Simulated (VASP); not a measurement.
# K2Pt (Fm-3m) in VASP: notebook, part 2 of 2

VASP 6.6.1. The steps go on from the part before.

## (5) Single point, PBEsol, non-collinear spin, zero start, spin-orbit coupling (volume scaled by 1.05)

Contents of INCAR:

```
ALGO = Normal
EDIFF = 1E-6
ENCUT = 520
GGA = PS
GGA_COMPAT = F
ISIF = 2
ISMEAR = 0
LASPH = T
LCHARG = F
LMAXMIX = 4
LORBIT = 11
LORBMOM = T
LREAL = F
LSORBIT = T
LWAVE = F
MAGMOM = 0 0 0 0 0 0 0 0 0
NBANDS = 41
NELM = 150
PREC = Accurate
SIGMA = 0.05
```

Contents of KPOINTS:

```
k-points
0
Gamma
  4 4 4
```

Contents of POSCAR:

```
K2Pt
1.0
    0.0000000000      3.8434654995      3.8434654995
    3.8434654995      0.0000000000      3.8434654995
    3.8434654995      3.8434654995      0.0000000000
K Pt
2 1
Direct
    0.7500000000      0.7500000000      0.7500000000
    0.2500000000      0.2500000000      0.2500000000
    0.0000000000      0.0000000000      0.0000000000
```

Potentials or basis: VASP PAW PBE potentials, release 64 (K_sv, Pt).

Command:

```
$ cat potpaw_PBE.64/K_sv/POTCAR potpaw_PBE.64/Pt/POTCAR > POTCAR
$ mpirun -np 1 vasp_ncl > vasp.out
```

OUTCAR:

```text
EDIFF = 1E-6
   ENCUT = 520
   GGA = PS
   ISIF = 2
   ISMEAR = 0
   LASPH = T
   LORBIT = 11
   LREAL = F
   LSORBIT = T
   NELM = 150
   PREC = Accurate

 ion  position               nearest neighbor table
   1  0.750  0.750  0.750-   3 3.33   3 3.33   3 3.33   3 3.33
   2  0.250  0.250  0.250-   3 3.33   3 3.33   3 3.33   3 3.33
   3  0.000  0.000  0.000-   1 3.33   1 3.33   1 3.33   1 3.33   2 3.33   2 3.33   2 3.33   2 3.33

  LATTYP: Found a face centered cubic cell.
 ALAT       =     7.6869309990

  Lattice vectors:

 A1 = (   0.0000000000,   3.8434654995,   3.8434654995)
 A2 = (   3.8434654995,   0.0000000000,   3.8434654995)
 A3 = (   3.8434654995,   3.8434654995,   0.0000000000)

Analysis of symmetry for initial positions (statically):
=====================================================================
 Subroutine PRICEL returns:
 Original cell was already a primitive cell.

 Routine SETGRP: Setting up the symmetry group for a
 face centered cubic supercell.

 Subroutine GETGRP returns: Found 48 space group operations
 (whereof 48 operations were pure point group operations)
[... 592 lines left out ...]
    -0.0000025    -0.0000025    -0.0000026     0.0000000    -0.0000009
    -0.0000034    -0.0000009     0.0000000    -0.0000009     0.0000000
 l=   3
     0.0000000     0.0000000     0.0000000     0.0000000     0.0000000     0.0000000     0.0000000
     0.0000000     0.0000000     0.0000000     0.0000000     0.0000000     0.0000000     0.0000000
     0.0000000     0.0000000     0.0000000     0.0000000     0.0000000     0.0000000     0.0000000
     0.0000000     0.0000000     0.0000000     0.0000000     0.0000000     0.0000000     0.0000000
[... 29 lines left out ...]
 l=   2
     0.0000000    -0.0128335     0.0000000    -0.0128335    -0.0548293
    -0.0128335     0.0000000    -0.0411219    -0.0128335    -0.0137073
     0.0000000    -0.0411219     0.0000000    -0.0411219     0.0000000
    -0.0128335    -0.0128335    -0.0411219     0.0000000    -0.0137073
    -0.0548293    -0.0137073     0.0000000    -0.0137073     0.0000000
 l=   3
     0.0000000     0.0000000     0.0000000     0.0000000     0.0000000     0.0000000     0.0000000
     0.0000000     0.0000000     0.0000000     0.0000000     0.0000000     0.0000000     0.0000000
     0.0000000     0.0000000     0.0000000     0.0000000     0.0000000     0.0000000     0.0000000
     0.0000000     0.0000000     0.0000000     0.0000000     0.0000000     0.0000000     0.0000000
     0.0000000     0.0000000     0.0000000     0.0000000     0.0000000     0.0000000     0.0000000
     0.0000000     0.0000000     0.0000000     0.0000000     0.0000000     0.0000000     0.0000000
     0.0000000     0.0000000     0.0000000     0.0000000     0.0000000     0.0000000     0.0000000

 total charge

# of ion       s       p       d       tot
------------------------------------------
    1        1.967   5.554   0.041   7.561
    2        1.967   5.554   0.041   7.561
    3        0.798   0.011   8.348   9.156
--------------------------------------------------
tot          4.732  11.118   8.429  24.278

 magnetization (x)

# of ion       s       p       d       tot
------------------------------------------
    1        0.000   0.000   0.000   0.000
    2        0.000   0.000   0.000   0.000
    3       -0.000   0.000   0.000  -0.000
--------------------------------------------------
tot          0.000   0.000   0.000   0.000

 magnetization (y)

# of ion       s       p       d       tot
------------------------------------------
    1        0.000   0.000   0.000   0.000
    2        0.000   0.000   0.000   0.000
    3        0.000   0.000  -0.000   0.000
--------------------------------------------------
tot          0.000   0.000  -0.000   0.000

 magnetization (z)

# of ion       s       p       d       tot
------------------------------------------
    1       -0.000   0.000   0.000  -0.000
    2        0.000   0.000   0.000   0.000
    3        0.000   0.000  -0.000   0.000
--------------------------------------------------
tot          0.000   0.000  -0.000   0.000
```

Run time: 71 s. Hardware: 1 thread of Intel Xeon Platinum 8488C (Sapphire Rapids), shared host; peak memory 0.5 GiB.

Results:

- Free energy: -8.9574 eV
- Pressure: -1.1 GPa
- Net moment: 0.00 μB per cell
- Valence electrons inside the program's atomic spheres: K 7.56; Pt 9.16

Moments on the atoms (μB; x, y, z):
```
K   0.00 0.00 0.00
K   0.00 0.00 0.00
Pt  0.00 0.00 0.00
```

Caveat: the PAW data sets were made with another functional, which shifts forces and pressure a little.

## (6) Single point, PBEsol, non-collinear spin, zero start, spin-orbit coupling

Contents of INCAR:

```
PREC     = Accurate       # precision mode
ENCUT    = 520            # plane-wave cutoff, eV
EDIFF    = 1E-6           # SCF threshold, eV
ISMEAR   = 0              # smearing method
SIGMA    = 0.05           # smearing width, eV
LREAL    = F              # projectors in reciprocal space
LASPH    = T              # aspherical terms in the spheres
NELM     = 150            # most SCF steps
ALGO     = Normal         # electronic algorithm
ISIF     = 2              # what is computed and relaxed
LWAVE    = F              # write WAVECAR
LCHARG   = T              # write CHGCAR
MAGMOM   = 0 0 0 0 0 0 0 0 0 # initial moments
LORBIT   = 11             # projections on sites
LSORBIT  = T              # spin-orbit coupling
GGA_COMPAT= F            
LORBMOM  = T            
LMAXMIX  = 4              # l up to which the mixer works
GGA      = PS             # functional
LVHAR    = T            
NBANDS   = 41             # bands
```

Contents of KPOINTS:

```
Automatic mesh
0
Gamma
  6 6 6
```

Contents of POSCAR:

```
K2Pt
1.0
    0.0000000000      3.7814632783      3.7814632783
    3.7814632783      0.0000000000      3.7814632783
    3.7814632783      3.7814632783      0.0000000000
K Pt
2 1
Direct
    0.7500000000      0.7500000000      0.7500000000
    0.2500000000      0.2500000000      0.2500000000
    0.0000000000      0.0000000000      0.0000000000
```

Potentials or basis: VASP PAW PBE potentials, release 64 (K_sv, Pt).

Command:

```
$ cat potpaw_PBE.64/K_sv/POTCAR potpaw_PBE.64/Pt/POTCAR > POTCAR
$ mpirun -np 1 vasp_ncl > vasp.out
```

OUTCAR:

```text
PREC = Accurate
   ENCUT = 520
   EDIFF = 1E-6
   ISMEAR = 0
   LREAL = F
   LASPH = T
   NELM = 150
   ISIF = 2
   LORBIT = 11
   LSORBIT = T
   GGA = PS

 ion  position               nearest neighbor table
   1  0.750  0.750  0.750-   3 3.27   3 3.27   3 3.27   3 3.27   2 3.78   2 3.78   2 3.78   2 3.78
                             2 3.78   2 3.78
   2  0.250  0.250  0.250-   3 3.27   3 3.27   3 3.27   3 3.27   1 3.78   1 3.78   1 3.78   1 3.78
                             1 3.78   1 3.78
   3  0.000  0.000  0.000-   1 3.27   1 3.27   1 3.27   2 3.27   2 3.27   2 3.27   2 3.27   1 3.27

  LATTYP: Found a face centered cubic cell.
 ALAT       =     7.5629265566

  Lattice vectors:

 A1 = (   0.0000000000,   3.7814632783,   3.7814632783)
[... 1004 lines left out ...]
     0.0000000     0.0000000     0.0000000     0.0000000     0.0000000     0.0000000     0.0000000
     0.0000000     0.0000000     0.0000000     0.0000000     0.0000000     0.0000000     0.0000000
     0.0000000     0.0000000     0.0000000     0.0000000     0.0000000     0.0000000     0.0000000
     0.0000000     0.0000000     0.0000000     0.0000000     0.0000000     0.0000000     0.0000000
     0.0000000     0.0000000     0.0000000     0.0000000     0.0000000     0.0000000     0.0000000

 total charge

# of ion       s       p       d       tot
------------------------------------------
    1        1.969   5.553   0.045   7.567
    2        1.969   5.553   0.045   7.567
    3        0.812   0.012   8.354   9.178
--------------------------------------------------
tot          4.749  11.119   8.445  24.313

 magnetization (x)

# of ion       s       p       d       tot
------------------------------------------
    1       -0.000   0.000   0.000  -0.000
    2       -0.000   0.000   0.000   0.000
    3        0.000   0.000   0.000   0.000
--------------------------------------------------
tot         -0.000   0.000   0.000  -0.000

 magnetization (y)

# of ion       s       p       d       tot
------------------------------------------
    1        0.000   0.000   0.000   0.000
    2        0.000   0.000   0.000   0.000
    3       -0.000   0.000   0.000  -0.000
--------------------------------------------------
tot         -0.000   0.000   0.000  -0.000

 magnetization (z)

# of ion       s       p       d       tot
------------------------------------------
    1       -0.000   0.000   0.000  -0.000
    2       -0.000   0.000   0.000  -0.000
    3        0.000   0.000   0.000   0.000
--------------------------------------------------
tot         -0.000   0.000   0.000  -0.000
```

OSZICAR:

```text
N       E                     dE             d eps       ncg     rms          rms(c)
DAV:   1     0.195789458952E+03    0.19579E+03   -0.12560E+04  1312   0.120E+03
DAV:   2     0.464143201209E+01   -0.19115E+03   -0.18118E+03  1490   0.336E+02
DAV:   3    -0.890136414224E+01   -0.13543E+02   -0.13415E+02  1976   0.728E+01
DAV:   4    -0.954610333585E+01   -0.64474E+00   -0.63993E+00  1967   0.139E+01
DAV:   5    -0.958137594489E+01   -0.35273E-01   -0.35270E-01  1894   0.230E+00    0.569E+00
DAV:   6    -0.906696861426E+01    0.51441E+00   -0.17629E+00  1497   0.575E+00    0.556E+00
DAV:   7    -0.901010223404E+01    0.56866E-01   -0.24264E-01  1839   0.236E+00    0.328E+00
DAV:   8    -0.897999474991E+01    0.30107E-01   -0.60924E-02  1514   0.148E+00    0.137E+00
DAV:   9    -0.898278357138E+01   -0.27888E-02   -0.12246E-02  2014   0.441E-01    0.309E-01
DAV:  10    -0.898429679449E+01   -0.15132E-02   -0.21300E-03  1496   0.299E-01    0.131E-01
DAV:  11    -0.898484475978E+01   -0.54797E-03   -0.11134E-03  1634   0.150E-01    0.730E-02
DAV:  12    -0.898502198404E+01   -0.17722E-03   -0.13177E-04  1501   0.565E-02    0.279E-02
DAV:  13    -0.898505738920E+01   -0.35405E-04   -0.62466E-05  1515   0.401E-02    0.117E-02
DAV:  14    -0.898506540017E+01   -0.80110E-05   -0.20258E-05  1516   0.201E-02    0.466E-03
DAV:  15    -0.898506560020E+01   -0.20003E-06   -0.19975E-06  1452   0.735E-03
   1 F= -.89850656E+01 E0= -.89850656E+01  d E =-.368411E-15  mag=     0.0000     0.0000    -0.0000
```

stdout:

```text
POSCAR found type information on POSCAR K Pt
 POSCAR found :  2 types and       3 ions
 scaLAPACK will be used
 -----------------------------------------------------------------------------
|                                                                             |
|                                                                             |
|     You enforced a specific xc type in the INCAR file but a different       |
|     I HOPE YOU KNOW WHAT YOU ARE DOING!                                     |
|                                                                             |
 -----------------------------------------------------------------------------

 LDA part: xc-table for (Slater+PW92), standard interpolation
 POSCAR, INCAR and KPOINTS ok, starting setup
 FFT: planning ... GRIDC
 FFT: planning ... GRID_SOFT
 FFT: planning ... GRID
 WAVECAR not read
 entering main loop
```

Wall time 2 min (1 thread of Intel Xeon Platinum 8488C (Sapphire Rapids), shared host); peak memory 0.53 GiB.

Results:

```yaml
Free_energy: -8.9851 eV
Pressure: -0.5 GPa
Net_moment: 0.00 μB per cell
Valence_electrons_inside_the_program's_atomic_spheres: K 7.57; Pt 9.18
```

Moments on the atoms (μB; x, y, z):
```
K   0.00 0.00 0.00
K   0.00 0.00 0.00
Pt  0.00 0.00 0.00
```

Caveat: the PAW data sets were made with another functional, which shifts forces and pressure a little.

## (7) The runs side by side

```tsv
spin	cell	k mesh	pressure (GPa)	moment (μB)
off	a = 5.348 Å, angles 60.0°, 3 atoms	8 × 8 × 8	-0.5	-
non-collinear, zero start, SOC	a = 5.276 Å, angles 60.0°, 3 atoms	4 × 4 × 4	0.2	0.00
non-collinear, zero start, SOC	a = 5.348 Å, angles 60.0°, 3 atoms	4 × 4 × 4	-0.5	0.00
non-collinear, zero start, SOC	a = 5.435 Å, angles 60.0°, 3 atoms	4 × 4 × 4	-1.1	0.00
non-collinear, zero start, SOC	a = 5.348 Å, angles 60.0°, 3 atoms	6 × 6 × 6	-0.5	0.00
```

Alike in all rows: task single point; level PBEsol; potentials or basis VASP PAW PBE potentials, release 64 (K_sv, Pt); cutoff (eV) 520; smearing gaussian 0.05 eV.

Caveats: some runs use coarse meshes; the PAW data sets were made with another functional, which shifts forces and pressure a little.

Total energies depend on the potentials used, so only differences within one code and one set of settings carry meaning.
